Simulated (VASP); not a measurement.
# Rb2PdC2 (P-3m1) in VASP: further runs

Runs on Rb2PdC2. Level: r2SCAN. Tasks: single point.

Program: VASP 6.6.1. These are calculated values, not measurements. Logs are shortened: lines on timing, memory, paths and dates and some standing lists are left out, and cuts for length are marked.

### Step 1. The cell of the first run

It takes space group P-3m1 (No. 164, trigonal). The conventional cell has a = 5.309 Å, b = 5.309 Å, c = 5.257 Å, α = 90.00°, β = 90.00°, γ = 120.00°. Within 4.1 Å of Rb (site symmetry 3m) lie 6 C at 3.11 to 3.54 Å and 3 Pd at 3.41 Å and 3 Rb at 3.82 Å. Within 2.6 Å of Pd (site symmetry -3m) lie 2 C at 2.00 Å. Within 1.7 Å of C (site symmetry 3m) lie 1 C at 1.26 Å.

### Step 2. Single point, r2SCAN (25.67 Å³/atom)

POSCAR

```
Rb2PdC2
1.0
    5.3093276752      0.0000000000      0.0000000000
   -2.6546638376      4.5980126437      0.0000000000
    0.0000000000      0.0000000000      5.2572933960
Rb Pd C
2 1 2
Direct
    0.3333333333      0.6666666667      0.2838923182
    0.6666666667      0.3333333333      0.7161076818
    0.0000000000      0.0000000000      0.0000000000
    0.0000000000      0.0000000000      0.3801269731
    0.0000000000      0.0000000000      0.6198730269
```

INCAR.step1

```
SYSTEM = Rb2PdC2
PREC = Accurate ; ENCUT = 520
ISMEAR = 0 ; SIGMA = 0.02
LREAL = .FALSE. ; LASPH = .TRUE.
NELM = 60 ; NBANDS = 26
GGA = PE ; ALGO = Normal
EDIFF = 1E-4 ; LWAVE = .TRUE.
LCHARG = .FALSE.
```

INCAR.step2

```
SYSTEM = Rb2PdC2
PREC = Accurate ; ENCUT = 520
EDIFF = 1E-6 ; ISMEAR = 0
SIGMA = 0.02 ; LREAL = .FALSE.
LASPH = .TRUE. ; NELM = 60
ALGO = Normal ; ISIF = 2
LWAVE = .FALSE. ; LCHARG = .TRUE.
METAGGA = R2SCAN ; LMIXTAU = .TRUE.
LELF = .TRUE. ; LVHAR = .TRUE.
NBANDS = 26 ; ISTART = 1
```

KPOINTS

```
Automatic mesh
0
G
  6 6 6
  0 0 0
```

Potentials or basis: VASP PAW PBE potentials, release 64 (Rb_sv, Pd, C).

On the command line:

```sh
> cat potpaw_PBE.64/Rb_sv/POTCAR potpaw_PBE.64/Pd/POTCAR potpaw_PBE.64/C/POTCAR > POTCAR
> cp INCAR.step1 INCAR
> mpirun -np 1 vasp_std > vasp.out
> cp INCAR.step2 INCAR
> mpirun -np 1 vasp_std > vasp.out
```

OUTCAR:

```text
SYSTEM = Rb2PdC2
   PREC = Accurate
   ENCUT = 520
   EDIFF = 1E-6
   ISMEAR = 0
   LREAL = .FALSE.
   LASPH = .TRUE.
   NELM = 60
   ISIF = 2
   METAGGA = R2SCAN
   ISTART = 1

 ion  position               nearest neighbor table
   1  0.333  0.667  0.284-   4 3.11   4 3.11   4 3.11   3 3.41   3 3.41   3 3.41   5 3.54   5 3.54
                             5 3.54   2 3.82   2 3.82   2 3.82   2 4.28   2 4.28   2 4.28
   2  0.667  0.333  0.716-   5 3.11   5 3.11   5 3.11   3 3.41   3 3.41   3 3.41   4 3.54   4 3.54
                             4 3.54   1 3.82   1 3.82   1 3.82   1 4.28   1 4.28   1 4.28
   3  0.000  0.000  0.000-   4 2.00   5 2.00   1 3.41   2 3.41   1 3.41   2 3.41   2 3.41   1 3.41

   4  0.000  0.000  0.380-   5 1.26   3 2.00   1 3.11   1 3.11   1 3.11   2 3.54   2 3.54   2 3.54

   5  0.000  0.000  0.620-   4 1.26   3 2.00   2 3.11   2 3.11   2 3.11   1 3.54   1 3.54   1 3.54

  LATTYP: Found a hexagonal cell.
 ALAT       =     5.3093276752
 C/A-ratio  =     0.9901994598

  Lattice vectors:

 A1 = (   5.3093276752,   0.0000000000,   0.0000000000)
 A2 = (  -2.6546638376,   4.5980126437,   0.0000000000)
 A3 = (   0.0000000000,   0.0000000000,   5.2572933960)

Analysis of symmetry for initial positions (statically):
=====================================================================
 Subroutine PRICEL returns:
 Original cell was already a primitive cell.

 Routine SETGRP: Setting up the symmetry group for a
 hexagonal supercell.

 Subroutine GETGRP returns: Found 12 space group operations
 (whereof 12 operations were pure point group operations)
 out of a pool of 24 trial point group operations.

The static configuration has the point symmetry D_3d.

Analysis of symmetry for dynamics (positions and initial velocities):
=====================================================================
 Subroutine PRICEL returns:
 Original cell was already a primitive cell.

 Routine SETGRP: Setting up the symmetry group for a
 hexagonal supercell.

 Subroutine GETGRP returns: Found 12 space group operations
 (whereof 12 operations were pure point group operations)
 out of a pool of 24 trial point group operations.

The dynamic configuration has the point symmetry D_3d.

 Subroutine INISYM returns: Found 12 space group operations
 (whereof 12 operations are pure point group operations),
 and found     1 'primitive' translations

----------------------------------------------------------------------------------------

                                     Primitive cell

  volume of cell :     128.3429

  direct lattice vectors                    reciprocal lattice vectors
     5.309327675  0.000000000  0.000000000     0.188347765  0.108742633  0.000000000
    -2.654663838  4.598012644  0.000000000     0.000000000  0.217485265  0.000000000
     0.000000000  0.000000000  5.257293396     0.000000000  0.000000000  0.190211945

  length of vectors
     5.309327675  5.309327675  5.257293396     0.217485265  0.217485265  0.190211945

  position of ions in fractional coordinates (direct lattice)
     0.333333333  0.666666667  0.283892318
     0.666666667  0.333333333  0.716107682
     0.000000000  0.000000000  0.000000000
     0.000000000  0.000000000  0.380126973
     0.000000000  0.000000000  0.619873027

  ion indices of the primitive-cell ions
   primitive index   ion index
                 1           1
                 2           2
                 3           3
                 4           4
                 5           5

----------------------------------------------------------------------------------------

 KPOINTS: Automatic mesh

Automatic generation of k-mesh.
 Grid dimensions read from file:
 generate k-points for:    6    6    6

 Generating k-lattice:

  Cartesian coordinates                     Fractional coordinates (reciprocal lattice)
     0.031391294  0.018123772  0.000000000     0.166666667  0.000000000  0.000000000
     0.000000000  0.036247544  0.000000000     0.000000000  0.166666667  0.000000000
     0.000000000  0.000000000  0.031701991     0.000000000  0.000000000  0.166666667

  Length of vectors
     0.036247544  0.036247544  0.031701991

  Shift w.r.t. Gamma in fractional coordinates (k-lattice)
     0.000000000  0.000000000  0.000000000

 Subroutine IBZKPT returns following result:
 ===========================================

 Found     34 irreducible k-points:

 Following reciprocal coordinates:
            Coordinates               Weight
  0.000000  0.000000  0.000000      1.000000
  0.166667 -0.000000  0.000000      6.000000
  0.333333  0.000000  0.000000      6.000000
  0.500000  0.000000  0.000000      3.000000
  0.166667  0.166667  0.000000      6.000000
  0.333333  0.166667  0.000000     12.000000
[... 16 lines left out ...]
  0.500000  0.000000  0.333333      6.000000
  0.166667  0.166667  0.333333     12.000000
 [... further k-points ...]
   k-points           NKPTS =     34   k-points in BZ     NKDIM =     34   number of bands    NBANDS=     26
   number of dos      NEDOS =    301   number of ions     NIONS =      5
   total plane-waves  NPLWV =  64000
   dimension x,y,z NGX =    40 NGY =   40 NGZ =   40
   dimension x,y,z NGXF=    80 NGYF=   80 NGZF=   80
   ions per type =               2   1   2
   NGX,Y,Z   is equivalent  to a cutoff of  12.52, 12.52, 12.65 a.u.
   NGXF,Y,Z  is equivalent  to a cutoff of  25.05, 25.05, 25.30 a.u.
 SYSTEM =  Rb2PdC2
   PREC   = accura    normal or accurate (medium, high low for compatibility)
   ISTART =      1    job   : 0-new  1-cont  2-samecut
   ICHARG =      0    charge: 1-file 2-atom 10-const
   ISPIN  =      1    spin polarized calculation?
   LNONCOLLINEAR =      F non collinear calculations
   LSORBIT =      F    spin-orbit coupling
   LASPH  =      T    aspherical Exc in radial PAW
   ENCUT  =  520.0 eV  38.22 Ry    6.18 a.u.   9.87  9.87  9.78*2*pi/ulx,y,z
   NELM   =     60;   NELMIN=  2; NELMDL=  0     # of ELM steps
   EDIFF  = 0.1E-05   stopping-criterion for ELM
   LREAL  =      F    real-space projection
   EDIFFG = 0.1E-04   stopping-criterion for IOM
   NSW    =      0    number of steps for IOM
   IBRION =     -1    ionic relax: 0-MD 1-quasi-New 2-CG
   NFREE  =      0    steps in history (QN), initial steepest desc. (CG)
   ISIF   =      2    stress and relaxation
   ISYM   =      2    0-nonsym 1-usesym 2-fastsym
   POTIM  = 0.5000    time-step for ionic-motion
   TEBEG  =    0.0;   TEEND  =   0.0 temperature during run
   PSTRESS=    0.0 pullay stress
   NELECT =      36.0000    total number of electrons
   NUPDOWN=      -1.0000    fix difference up-down
   EMIN   =  10.00;   EMAX   =-10.00  energy-range for DOS
   EFERMI =   0.00;   METHOD = LEGACY
   ISMEAR =     0;   SIGMA  =   0.02  broadening in eV -4-tet -1-fermi 0-gaus
   EFERMI_NEDOS =   21; number of points for ismear=-14 and -15
   IALGO  =     38    algorithm
   IMIX   =      4    mixing-type and parameters
     AMIX     =   0.40;   BMIX     =  1.00
     AMIX_MAG =   1.60;   BMIX_MAG =  1.00
  volume/ion in A,a.u.               =      25.67       173.22
  Fermi-wavevector in a.u.,A,eV,Ry     =   1.071647  2.025119 15.625298  1.148427
  Thomas-Fermi vector in A             =   2.207393
   LORBIT       =      0    0 simple, 1 ext, 2 COOP (PROOUT), +10 PAW based schemes
   METAGGA = R2SCAN    functional components
   LHFCALC =     F    Hartree Fock is set to
   AEXX    =    0.0000 exact exchange contribution
   IVDW    =     0    specifies the selected vdW correction
   LEPSILON=     F    determine dielectric tensor
   LRPA    =     F    only Hartree local field effects (RPA)
 non-spin polarized calculation
 Gauss-broadening in eV      SIGMA  =   0.02
  energy-cutoff  :      520.00
  volume of cell :      128.34
 maximum number of plane-waves:      3476
   NGX = 19   NGY = 19   NGZ = 19

 number of electron      36.0000000 magnetization

 Free energy of the ion-electron system (eV)
  ---------------------------------------------------
  ext. energy  EPLUGINS =         0.00000000
  ---------------------------------------------------
  free energy    TOTEN  =       -70.89207424 eV

  energy without entropy =      -70.89207424  energy(sigma->0) =      -70.89207424

 E-fermi :   1.5206     XC(G=0):  -8.7241

 val. band max:        1.3495854183   @ k =   0.5000   0.0000   0.5000
 cond. band min:       3.0855181577   @ k =   0.5000   0.0000   0.5000
 fundamental gap:      1.7359327394
 Fermi energy:         1.5205862421

 k-point     1 :       0.0000    0.0000    0.0000
  band No.  band energies     occupation
      1     -26.5286      2.00000
      2     -26.4378      2.00000
      3     -12.6911      2.00000
      4     -10.3249      2.00000
      5     -10.1812      2.00000
      6     -10.1812      2.00000
[... 18 lines left out ...]
     25       7.8648      0.00000
     26       7.8648      0.00000

 k-point     2 :       0.1667   -0.0000    0.0000
  band No.  band energies     occupation
      1     -26.5226      2.00000
      2     -26.4428      2.00000
      3     -12.7161      2.00000
      4     -10.3125      2.00000
      5     -10.2062      2.00000
      6     -10.1926      2.00000
[... 18 lines left out ...]
     25       8.0007      0.00000
     26       8.5003      0.00000

 k-point     3 :       0.3333    0.0000    0.0000
  band No.  band energies     occupation
      1     -26.5077      2.00000
      2     -26.4558      2.00000
      3     -12.7670      2.00000
      4     -10.2874      2.00000
      5     -10.2492      2.00000
      6     -10.1590      2.00000
[... 572 lines left out ...]
 k-point    23 :       0.5000    0.0000    0.3333
  band No.  band energies     occupation
      1     -26.4913      2.00000
      2     -26.4700      2.00000
      3     -12.6963      2.00000
      4     -10.3698      2.00000
      5     -10.2540      2.00000
      6     -10.2120      2.00000
[... 18 lines left out ...]
     25       7.9363      0.00000
     26       7.9395      0.00000

 k-point    24 :       0.1667    0.1667    0.3333
  band No.  band energies     occupation
      1     -26.5029      2.00000
      2     -26.4600      2.00000
      3     -12.6618      2.00000
      4     -10.3564      2.00000
      5     -10.2360      2.00000
      6     -10.1249      2.00000
[... 18 lines left out ...]
     25       7.7047      0.00000
     26       8.1720      0.00000

 [... further k-points ...]

------------------------ aborting loop because EDIFF is reached ----------------------------------------

  FORCE on cell =-STRESS in cart. coord.  units (eV):
  Direction    XX          YY          ZZ          XY          YZ          ZX
  --------------------------------------------------------------------------------------
  -------------------------------------------------------------------------------------
  Total        0.7340758      0.7340758      0.7925715      0.0000000      0.0000000      0.0000000
  in kB        9.1638834      9.1638834      9.8941193      0.0000000      0.0000000      0.0000000
  external PRESSURE =       9.4072954 kB  Pullay stress =       0.0000000 kB

 VOLUME and BASIS-vectors are now :
 -----------------------------------------------------------------------------
  energy-cutoff  :      520.00
  volume of cell :      128.34
      direct lattice vectors                 reciprocal lattice vectors
     5.309327675  0.000000000  0.000000000     0.188347765  0.108742633  0.000000000
    -2.654663838  4.598012644  0.000000000     0.000000000  0.217485265  0.000000000
     0.000000000  0.000000000  5.257293396     0.000000000  0.000000000  0.190211945

 POSITION                                       TOTAL-FORCE (eV/Angst)
 -----------------------------------------------------------------------------------
     -0.00000      3.06534      1.49251         0.000000     -0.000000      0.003563
      2.65466      1.53267      3.76479         0.000000      0.000000     -0.003563
      0.00000      0.00000      0.00000        -0.000000     -0.000000      0.000000
      0.00000      0.00000      1.99844        -0.000000      0.000000     -0.193444
      0.00000      0.00000      3.25885        -0.000000     -0.000000      0.193444
 -----------------------------------------------------------------------------------
    total drift:                                0.000000     -0.000000      0.000000

  FREE ENERGIE OF THE ION-ELECTRON SYSTEM (eV)
  ---------------------------------------------------
  free  energy   TOTEN  =       -70.8920742448 eV

  energy  without entropy=      -70.8920742448  energy(sigma->0) =      -70.89207424
```

Run time: 2.9 min. Hardware: 1 thread of Intel Xeon 6975P-C (Granite Rapids), shared host; peak memory 0.33 GiB.

Results:

```
Free energy            : -70.8921 eV
Pressure               : 0.9 GPa
Largest force          : 0.193 eV/Å
Band gap on the k mesh : 1.74 eV
```

Forces in eV/Å, atoms in the order of the input:
```
Rb   0.000  0.000  0.004
Rb   0.000  0.000 -0.004
Pd   0.000  0.000  0.000
C    0.000  0.000 -0.193
C    0.000  0.000  0.193
```

Caveat: the PAW data sets were made with another functional, which shifts forces and pressure a little.

[end of part 1 of 2]
